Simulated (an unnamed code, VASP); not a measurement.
# InSe: VASP beside the unnamed code

Aim: how closely do two programs agree when they are given the same cell, functional and k mesh? The cell is taken from a series of runs on this material, whose earlier steps may have relaxed, scaled, displaced or heated it; both programs get it as it stands.

Calculated with the unnamed code; plane waves, with VASP 6.6.1 beside it; PBE.

## (1) Starting point

The cell holds 4 atoms: 2 Se and 2 In. Its edges and angles: a = 4.028 Å, b = 4.028 Å, c = 34.000 Å, α = 90.0°, β = 90.0°, γ = 120.0°. It derives from InSe. Vacuum lies along c.

Coordinates:

```cif
data_structure
_symmetry_space_group_name_H-M 'P 1'
_symmetry_Int_Tables_number 1
_cell_length_a 4.0284
_cell_length_b 4.0284
_cell_length_c 34.0000
_cell_angle_alpha 90.000
_cell_angle_beta 90.000
_cell_angle_gamma 120.000
_cell_volume 477.82
loop_
_atom_site_label
_atom_site_type_symbol
_atom_site_fract_x
_atom_site_fract_y
_atom_site_fract_z
_atom_site_occupancy
Se1 Se 0.33333 0.66667 0.42083 1
Se2 Se 0.33333 0.66667 0.57917 1
In3 In 0.66667 0.33333 0.45891 1
In4 In 0.66667 0.33333 0.54109 1
```

## (2) the unnamed code: single point, PBE, pair 1

The unnamed code runs on its default PAW (the set named soft_2) files.

A single point takes one fixed geometry, so differences don't come from the geometry; what else differs is listed under the comparison.

Contents of input.yaml:

```yaml
crystal:
  lattice:
    - [4.0283608186, 0.0, 0.0]
    - [-2.0141804093, 3.4886628045, 0.0]
    - [0.0, 0.0, 34.0]
  atoms:
    - { symbol: Se, position: [0.3333333333, 0.6666666667, 0.4208345916] }
    - { symbol: In, position: [0.6666666667, 0.3333333333, 0.4589064024] }
    - { symbol: In, position: [0.6666666667, 0.3333333333, 0.5410935976] }
    - { symbol: Se, position: [0.3333333333, 0.6666666667, 0.5791654084] }
  periodic: [true, true, false]
kpoints:
  mp_grid: { grid: [9, 9, 1] }
hamiltonian:
  xc: pbe
scf:
  occupations: { method: fixed }
  n_extra_bands: 5
output:
  eigenvalues: true
  forces: true
  stress: true
  band_densities: [{ e_range: [-0.08, 0] }, { e_range: [1.57, 1.7] }]
  volumetric_format: npy
```

Run with:

```sh
dft run input.yaml --threads 3 --pin off --max-ram 92160MiB --backend cuda --events-out ev --progress --plain --runs-dir out --devices 1 --max-vram 13GiB
```

Numbers of over 12 decimals in the logs are rounded to 6 here.

The program printed:

```text
scf.n_extra_bands = 5 over 29 filled bands (N_el = 58.0): the run solves 34 bands
GPUs: using 1 of 1 available (devices: 1).
Engine: dft, x86_64-unknown-linux-gnu
Pseudopotentials: kind: paw
Pseudopotential: Se, paw, valence charge 16, recommended cutoff 420 eV (normal), Se.paw
Pseudopotential: In, paw, valence charge 13, recommended cutoff 420 eV (normal), In.paw
Functional definition: PBE
  parameter kappa = 0.804
  parameter beta = 0.066725
  exchange = pbe_x(kappa = kappa, mu = beta*pi^2/3)
  correlation = pbe_c(beta = beta)
device memory: the entry about to start is reckoned to put 6.1 GiB on a device that reports 33.4 GiB free (of which the cap on the GPU budget leaves the run 13.0 GiB)
GPU FFT provider: cuFFT
GPU libraries: cuBLAS 13.8.2, cuFFT 12.4.0, cuSOLVER 12.3.4
Crystal: 4 atoms, lattice volume = 477.822 Å³
Basis set: ecut = 420 eV, 9353 PW (Γ), exchange–correlation on 54×54×480 points (8 copies of the dense FFT grid, shifted against one another)
Bands: 34, of which v1, the nominal top of the filled ones, is band 29 counted from 1 (28 counted from 0)
Symmetry: 12 space group operations
Space group: P-6m2 (ITA 187), of the structure as read, at distance tolerance 7.8e-5 Å
k-points: 12 of 81 (time reversal used)
Non-local potential: Se, projectors of the file, l = 0: 2, l = 1: 2, l = 2: 3, l = 3: 1
Non-local potential: In, projectors of the file, l = 0: 2, l = 1: 2, l = 2: 2, l = 3: 2
PAW form: soft (Blöchl's): semilocal exchange-correlation on the pseudo side does not see the compensation charge
PAW one-centre angular grid: Se, 590 points (default); XC on 64 Gauss nodes
PAW one-centre angular grid: In, 590 points (default); XC on 64 Gauss nodes
Initial density: superposition of atomic densities (neutral atoms: chi_scale 0, normalization atom), corrected by the library's trained network
Initial wavefunctions: pseudopotential atomic-orbital guess
GPU buffer pool allocated for 174960 grid points (all kernels)
GPU transforms: local potential and band sums: pruned to the plane-wave sphere, on 27×27×225
Functional: x = pbe(κ = 0.804, μ = 0.219515), c = pbe(β = 0.066725)
SCF iter   1: F=—  HF=-22135.927448 eV  |F-HF|=—  |Δ(HF+E_count)|=         —  Δρ=1.07e-3  dr2=1.13e-2  ethr=1.77e-3  ⟨swp⟩=6.8  Hψ=1655  notcnv=0  defer=36
preconditioner: auto → Resta (q_TF=auto, 1.920 Å⁻¹)  ε∞=1.6  [insulator: Δε(μ)=1.629 eV  Ē_g=13.439 eV  n_scr=62 (ndim 8)  ℏωp=10.5 eV  f_vac=0.738  ε∞_Penn≈1.6  vacuum switching on, ρ_ref=1.3e-2 e/Å³]
SCF iter   2: F=—  HF=-22135.926821 eV  |F-HF|=—  |Δ(HF+E_count)|=   6.27e-4  Δρ=4.36e-4  dr2=3.74e-3  ethr=1.94e-5  ⟨swp⟩=4.7  Hψ=1049  notcnv=0  defer=36
SCF iter   3: F=—  HF=-22135.926426 eV  |F-HF|=—  |Δ(HF+E_count)|=   3.95e-4  Δρ=2.54e-4  dr2=4.85e-4  ethr=6.45e-6  ⟨swp⟩=3.8  Hψ=608  notcnv=0  defer=36
SCF iter   4: F=—  HF=-22135.926540 eV  |F-HF|=—  |Δ(HF+E_count)|=   1.14e-4  Δρ=9.41e-5  dr2=4.27e-5  ethr=8.36e-7  ⟨swp⟩=2.8  Hψ=679  notcnv=0  defer=36
SCF iter   5: F=—  HF=-22135.926745 eV  |F-HF|=—  |Δ(HF+E_count)|=   2.06e-4  Δρ=2.64e-5  dr2=3.48e-6  ethr=7.36e-8  ⟨swp⟩=2.9  Hψ=705  notcnv=0  defer=36
SCF iter   6: F=—  HF=-22135.926751 eV  |F-HF|=—  |Δ(HF+E_count)|=   5.89e-6  Δρ=6.43e-6  dr2=2.11e-7  ethr=6.01e-9  ⟨swp⟩=3.1  Hψ=780  notcnv=0  defer=36
SCF iter   7: F=-22135.926752 eV  HF=-22135.926752 eV  |F-HF|=2.78e-8  |Δ(HF+E_count)|=   3.82e-7  Δρ=1.28e-6  dr2=1.29e-8  ethr=1.72e-10  ⟨swp⟩=19.2  Hψ=2671  notcnv=0
SCF 1 converged in 7 iterations: F = -22135.926752 eV  dr2 = 1.29e-8
  greatest PAW one-centre occupation: 1.000 electrons in one spin orbital (limit 2), on the Se atom at site 3 (counted from 0), in its partial waves of l = 2
device memory: the entry about to start is reckoned to put 1.3 GiB on a device that reports 33.4 GiB free (of which the cap on the GPU budget leaves the run 13.0 GiB)
NSCF: frozen V_eff on 1 k-points
SCF converged after 7 iterations
Free energy (F): -22135.926752 eV
Harris-Foulkes:  -22135.926752 eV  (|F-HF|=2.78e-8)
Internal energy: -22135.926752 eV  (E = F + TS)
E sigma→0 (E₀):  -22135.926752 eV
Fermi energy:    -5.995339 eV
--- Per-component energies (eV) ---
  E_band       = -1634.629941
  E_kinetic    = 721.783969
  E_local      = -135854.562488  (includes V_loc(G=0)·N_el)
  E_nonlocal   = -457.048671
  E_hartree    = 67259.190688
  E_xc         = -638.176920
  E_vxc        = -393.733968  (∫ρ·V_xc dr)
  E_paw        = -12132.832884  (= ΣΔE_a)
  E_vpaw       = -169.437823  (= ΣTr[D̂ρ^β])
  E_aug_tail   = -0.001149  (compensation charges beyond the density's cutoff)
  E_ewald      = 58965.720703
  E_smearing   = -0.000000  (= −TS)
  E_closure    = -0.000000  (closes the sum)
  Σ components = -22135.926752   (vs F -22135.926752, Δ=0.00e0)
--- Forces (eV/Å), atoms counted from 1 ---
  atom   1  Se    -0.00000000     0.00000000    -0.07383315
  atom   2  In     0.00000000    -0.00000000    -0.06040379
  atom   3  In     0.00000000    -0.00000000     0.06040379
  atom   4  Se    -0.00000000     0.00000000     0.07383315
  max |Σ_I F_I| component: 1.85e-17 eV/Å
--- 2D stress c σ (N/m, compression-positive) ---
        1.073374       0.000000       0.000000
       -0.000000       1.073374       0.000000
        0.000000       0.000000       0.000000
  P = ½ c Tr σ = 1.0734 N/m
--- Band table (eV; the first three rows and the last of 12) ---
  k-point 0: bands = [... 25 lower, -6.4424, -6.3688, -6.3688, -6.0612, -4.3677, -3.1507, -0.9167, -0.9167, ... 1 higher]
  k-point 1: bands = [... 25 lower, -6.9839, -6.5904, -6.4997, -5.9997, -3.8026, -2.5616, -1.5311 (-1.5311°), -0.8041, ... 1 higher]
  k-point 2: bands = [... 25 lower, -7.6382, -6.9261, -6.8000, -6.0290, -3.2559, -2.8661, -1.2398 (-1.2398°), -0.9935, ... 1 higher]
  k-point 11: bands = [... 25 lower, -8.7200, -7.7075, -7.2499, -7.0604, -3.4166, -2.8830, -1.9449, -0.9362, ... 1 higher]
  ° read free of the cell's end (the report's vacuum.weakly_bound_levels)
--- Band densities, each state counted as filled ---
  window                                       electrons  max residual (eV)  cut levels
  e_range: [-0.08, 0]                           0.469136             2.3e-6           0
  e_range: [1.57, 1.7]                          0.024691             3.8e-7           0
```

Elapsed: 11 s, on 1 × NVIDIA H100 80GB HBM3 (shared by up to 6 runs) with 3 threads of AMD EPYC 7R13 (Zen 3), shared host; peak memory 1.1 GiB.

## (3) VASP: single point, PBE, pair 1

The same cell, functional and mesh now go to VASP, with its own data sets.

Lines of VASP's logs that name or quote its potential files are left out.

Contents of INCAR:

```
SYSTEM = InSe
PREC = Accurate
ENCUT = 400
EDIFF = 1E-06
NELM = 120
ISMEAR = 0
SIGMA = 0.01
LREAL = .FALSE.
ALGO = Normal
GGA = PE
NBANDS = 25
LORBIT = 11
LWAVE = .FALSE.
LCHARG = .FALSE.
ISIF = 2
LDIPOL = .TRUE.
IDIPOL = 3
DIPOL = 0.5 0.5 0.5
LVHAR = .TRUE.
LASPH = .TRUE.
GGA_COMPAT = .FALSE.
EFERMI = MIDGAP
NELMDL = -8
KPAR = 2
```

Contents of POSCAR:

```
InSe
1.0
    4.0283608186      0.0000000000      0.0000000000
   -2.0141804093      3.4886628045      0.0000000000
    0.0000000000      0.0000000000     34.0000000000
Se In
2 2
Direct
    0.3333333333      0.6666666667      0.4208345916
    0.3333333333      0.6666666667      0.5791654084
    0.6666666666      0.3333333334      0.4589064024
    0.6666666666      0.3333333334      0.5410935976
```

Contents of KPOINTS:

```
Automatic mesh
0
Gamma
9 9 1
0 0 0
```

PAW data sets: Se and In_d (PBE family, release 64).

Run with:

```sh
mpirun -np 2 vasp_std
```

The program printed:

```text
[banner, memory and clock lines left out]
running    2 mpi-ranks, on    1 nodes
 distrk:  each k-point on    1 cores,    2 groups
 distr:  one band on    1 cores,    1 groups

 POSCAR found type information on POSCAR SeIn
 POSCAR found :  2 types and       4 ions
 LDA part: xc-table for (Slater+PW92), standard interpolation
 POSCAR, INCAR and KPOINTS ok, starting setup
 FFT: planning ... GRIDC
 FFT: planning ... GRID_SOFT
 FFT: planning ... GRID
 WAVECAR not read
 entering main loop
       N       E                     dE             d eps       ncg     rms          rms(c)
DAV:   1     0.270853700789E+03    0.27085E+03   -0.13260E+04   704   0.946E+02
DAV:   2     0.156671646375E+02   -0.25519E+03   -0.25204E+03   733   0.272E+02
DAV:   3    -0.137492086101E+02   -0.29416E+02   -0.29252E+02   776   0.114E+02
DAV:   4    -0.146414024831E+02   -0.89219E+00   -0.89052E+00   734   0.255E+01
DAV:   5    -0.146762033676E+02   -0.34801E-01   -0.34797E-01   931   0.422E+00
DAV:   6    -0.146771197623E+02   -0.91639E-03   -0.91638E-03   933   0.564E-01
DAV:   7    -0.146771304956E+02   -0.10733E-04   -0.10733E-04   926   0.573E-02
DAV:   8    -0.146771307058E+02   -0.21024E-06   -0.21025E-06   694   0.858E-03    0.634E+00
DAV:   9    -0.142192072042E+02    0.45792E+00   -0.10596E+00   810   0.161E+01    0.393E+00
DAV:  10    -0.142077654538E+02    0.11442E-01   -0.48061E-01   856   0.486E+00    0.852E-01
DAV:  11    -0.142025220927E+02    0.52434E-02   -0.48026E-02   908   0.256E+00    0.539E-01
DAV:  12    -0.142033556754E+02   -0.83358E-03   -0.74668E-03   681   0.447E-01    0.107E-01
DAV:  13    -0.142033612860E+02   -0.56106E-05   -0.42943E-04   910   0.204E-01    0.675E-02
DAV:  14    -0.142034182565E+02   -0.56971E-04   -0.26419E-04   676   0.949E-02    0.183E-02
[...]
DAV:  18    -0.142036243911E+02   -0.10551E-03   -0.11044E-05   563   0.118E-02    0.194E-03
DAV:  19    -0.142036497728E+02   -0.25382E-04   -0.13528E-06   604   0.554E-03    0.154E-03
DAV:  20    -0.142036693465E+02   -0.19574E-04   -0.49830E-07   499   0.296E-03    0.839E-04
DAV:  21    -0.142036800315E+02   -0.10685E-04   -0.26183E-07   530   0.361E-03    0.636E-04
DAV:  22    -0.142036861989E+02   -0.61674E-05   -0.13181E-07   495   0.211E-03    0.404E-04
DAV:  23    -0.142036880852E+02   -0.18864E-05   -0.72863E-08   504   0.106E-03    0.239E-04
DAV:  24    -0.142036895560E+02   -0.14708E-05   -0.31372E-08   430   0.960E-04    0.156E-04
DAV:  25    -0.142036903101E+02   -0.75410E-06   -0.12136E-08   441   0.499E-04
   1 F= -.14203690E+02 E0= -.14203690E+02  d E =0.000000E+00
```

OUTCAR, selected parts (step 3):

```text
ion  position               nearest neighbor table
   1  0.333  0.667  0.421-   3 2.66   3 2.66   3 2.66
   2  0.333  0.667  0.579-   4 2.66   4 2.66   4 2.66
   3  0.667  0.333  0.459-   1 2.66   1 2.66   1 2.66   4 2.79
   4  0.667  0.333  0.541-   2 2.66   2 2.66   2 2.66   3 2.79

  LATTYP: Found a hexagonal cell.
 ALAT       =     4.0283608186
 C/A-ratio  =     8.4401575557

 Subroutine GETGRP returns: Found 12 space group operations
 (whereof 12 operations were pure point group operations)

The static configuration has the point symmetry D_3h.

 Found     12 irreducible k-points:

   k-points           NKPTS =     12   k-points in BZ     NKDIM =     12   number of bands    NBANDS=     25

   dimension x,y,z NGX =    28 NGY =   28 NGZ =  224
   dimension x,y,z NGXF=    56 NGYF=   56 NGZF=  448

   ENCUT  =  400.0 eV  29.40 Ry    5.42 a.u.   6.57  6.57 55.45*2*pi/ulx,y,z

   NELECT =      38.0000    total number of electrons

 k-points in reciprocal lattice and weights: Automatic mesh
   0.00000000  0.00000000  0.00000000       0.012
   0.11111111 -0.00000000  0.00000000       0.074
   0.22222222 -0.00000000  0.00000000       0.074
   0.33333333  0.00000000  0.00000000       0.074
   0.44444444 -0.00000000  0.00000000       0.074
   0.11111111  0.11111111  0.00000000       0.074
   0.22222222  0.11111111  0.00000000       0.148
   0.33333333  0.11111111  0.00000000       0.148
   0.44444444  0.11111111  0.00000000       0.074
   0.22222222  0.22222222  0.00000000       0.074
   0.33333333  0.22222222  0.00000000       0.148
   0.33333333  0.33333333  0.00000000       0.025

 dipolmoment           0.000000      0.000000     -0.000000 electrons x Angstroem

 average (electrostatic) potential at core
       1 -61.0678       2 -61.0678       3-104.1995       4-104.1995

 E-fermi :  -2.9058

 k-point     1 :       0.0000    0.0000    0.0000
  band No.  band energies     occupation
    ...
     15      -4.1659      2.00000
     16      -4.1659      2.00000
     17      -4.0923      2.00000
     18      -4.0923      2.00000
     19      -3.7816      2.00000
     20      -2.0978      0.00000
     21      -0.8806      0.00000
     22       1.3577      0.00000
     23       1.3577      0.00000
     24       1.8880      0.00000
    ...

 k-point     2 :       0.1111   -0.0000    0.0000
  band No.  band energies     occupation
    ...
     15      -4.8245      2.00000
     16      -4.7090      2.00000
     17      -4.3141      2.00000
     18      -4.2234      2.00000
     19      -3.7188      2.00000
     20      -1.5303      0.00000
     21      -0.2908      0.00000
     22       0.7449      0.00000
     23       1.4713      0.00000
     24       1.8753      0.00000
    ...

 k-point     3 :       0.2222   -0.0000    0.0000
  band No.  band energies     occupation
    ...
     15      -5.8158      2.00000
     16      -5.3618      2.00000
     17      -4.6501      2.00000
     18      -4.5240      2.00000
     19      -3.7470      2.00000
     20      -0.9818      0.00000
     21      -0.5916      0.00000
     22       1.0337      0.00000
     23       1.2805      0.00000
     24       1.6227      0.00000
    ...

  Total        0.9404537      0.9404537      0.5631320      0.0000000     -0.0000000      0.0000000
  in kB        3.1534193      3.1534193      1.8882283      0.0000000     -0.0000000      0.0000000
  external PRESSURE =       2.7316890 kB  Pullay stress =       0.0000000 kB

  energy-cutoff  :      400.00
  volume of cell :      477.82
      direct lattice vectors                 reciprocal lattice vectors
     4.028360819  0.000000000  0.000000000     0.248239928  0.143321389  0.000000000
    -2.014180409  3.488662805  0.000000000     0.000000000  0.286642779  0.000000000
     0.000000000  0.000000000 34.000000000     0.000000000  0.000000000  0.029411765

 POSITION                                       TOTAL-FORCE (eV/Angst)
 -----------------------------------------------------------------------------------
     -0.00000      2.32578     14.30838         0.000000      0.000000     -0.088589
     -0.00000      2.32578     19.69162         0.000000      0.000000      0.088589
      2.01418      1.16289     15.60282        -0.000000     -0.000000     -0.046055
      2.01418      1.16289     18.39718        -0.000000      0.000000      0.046055
 -----------------------------------------------------------------------------------
    total drift:                                0.000000     -0.000000     -0.000000

  FREE ENERGIE OF THE ION-ELECTRON SYSTEM (eV)
  ---------------------------------------------------
  free  energy   TOTEN  =       -14.2036903101 eV

  energy  without entropy=      -14.2036903101  energy(sigma->0) =      -14.20369031

 vacuum level on the upper side and lower side of the slab         2.279         2.279

 total charge
# of ion       s       p       d       tot
------------------------------------------
    1        1.471   2.333   0.021   3.824
    2        1.471   2.333   0.021   3.824
    3        0.858   0.656   9.882  11.396
    4        0.858   0.656   9.882  11.396
--------------------------------------------------
tot          4.658   5.976  19.806  30.440

[... 3 further parts left out ...]
```

## (4) Side by side

Known differences besides the potentials themselves: fixed occupations in the unnamed code, narrow Gaussian smearing in VASP; the unnamed code cuts the interaction across the vacuum, VASP repeats the sheet with a dipole correction (LDIPOL); the data sets hold 58 valence electrons in the unnamed code (on its default PAW (the set named soft_2) files) and 38 in VASP; the cutoff is 420 eV in the unnamed code and 400 eV in VASP. Total energies have different zeros and are not compared.

The two programs side by side:

```csv
quantity,unnamed code,VASP,difference
gap on the k mesh (eV),1.628,1.616,+0.012
```

Forces (eV/Å; atoms numbered as in POSCAR):

```csv
atom,"unnamed code x, y, z","VASP x, y, z"
Se1,"0.000, 0.000, -0.074","0.000, 0.000, -0.089"
Se2,"0.000, 0.000, 0.074","0.000, 0.000, 0.089"
In3,"0.000, 0.000, -0.060","0.000, 0.000, -0.046"
In4,"0.000, 0.000, 0.060","0.000, 0.000, 0.046"
```

The forces differ by 8.4 meV/Å r.m.s., which is 20.6 % of the r.m.s. force of 0.041 eV/Å (both taken over all components). A gap on the mesh is an upper bound, since the band edges may lie between its points. Where the cell holds vacuum, a pressure given here is an average over it and none of the material.

[end of part 1 of 2]

[Lines on the potential files, build, host, timing and source positions are cut from VASP's logs without a mark.]

[Logs are printed without paths, hosts, clocks, repeated set-up lines and the standing remarks that a program may print on its own settings, such as how far it seeks lower states.]

[Hosts, paths, dates, database ids (printed as entryN), source tags and the programs' standing remarks are cut or masked in the printed files.]

[VASP runs that did not converge can be left out without a line of their own.]
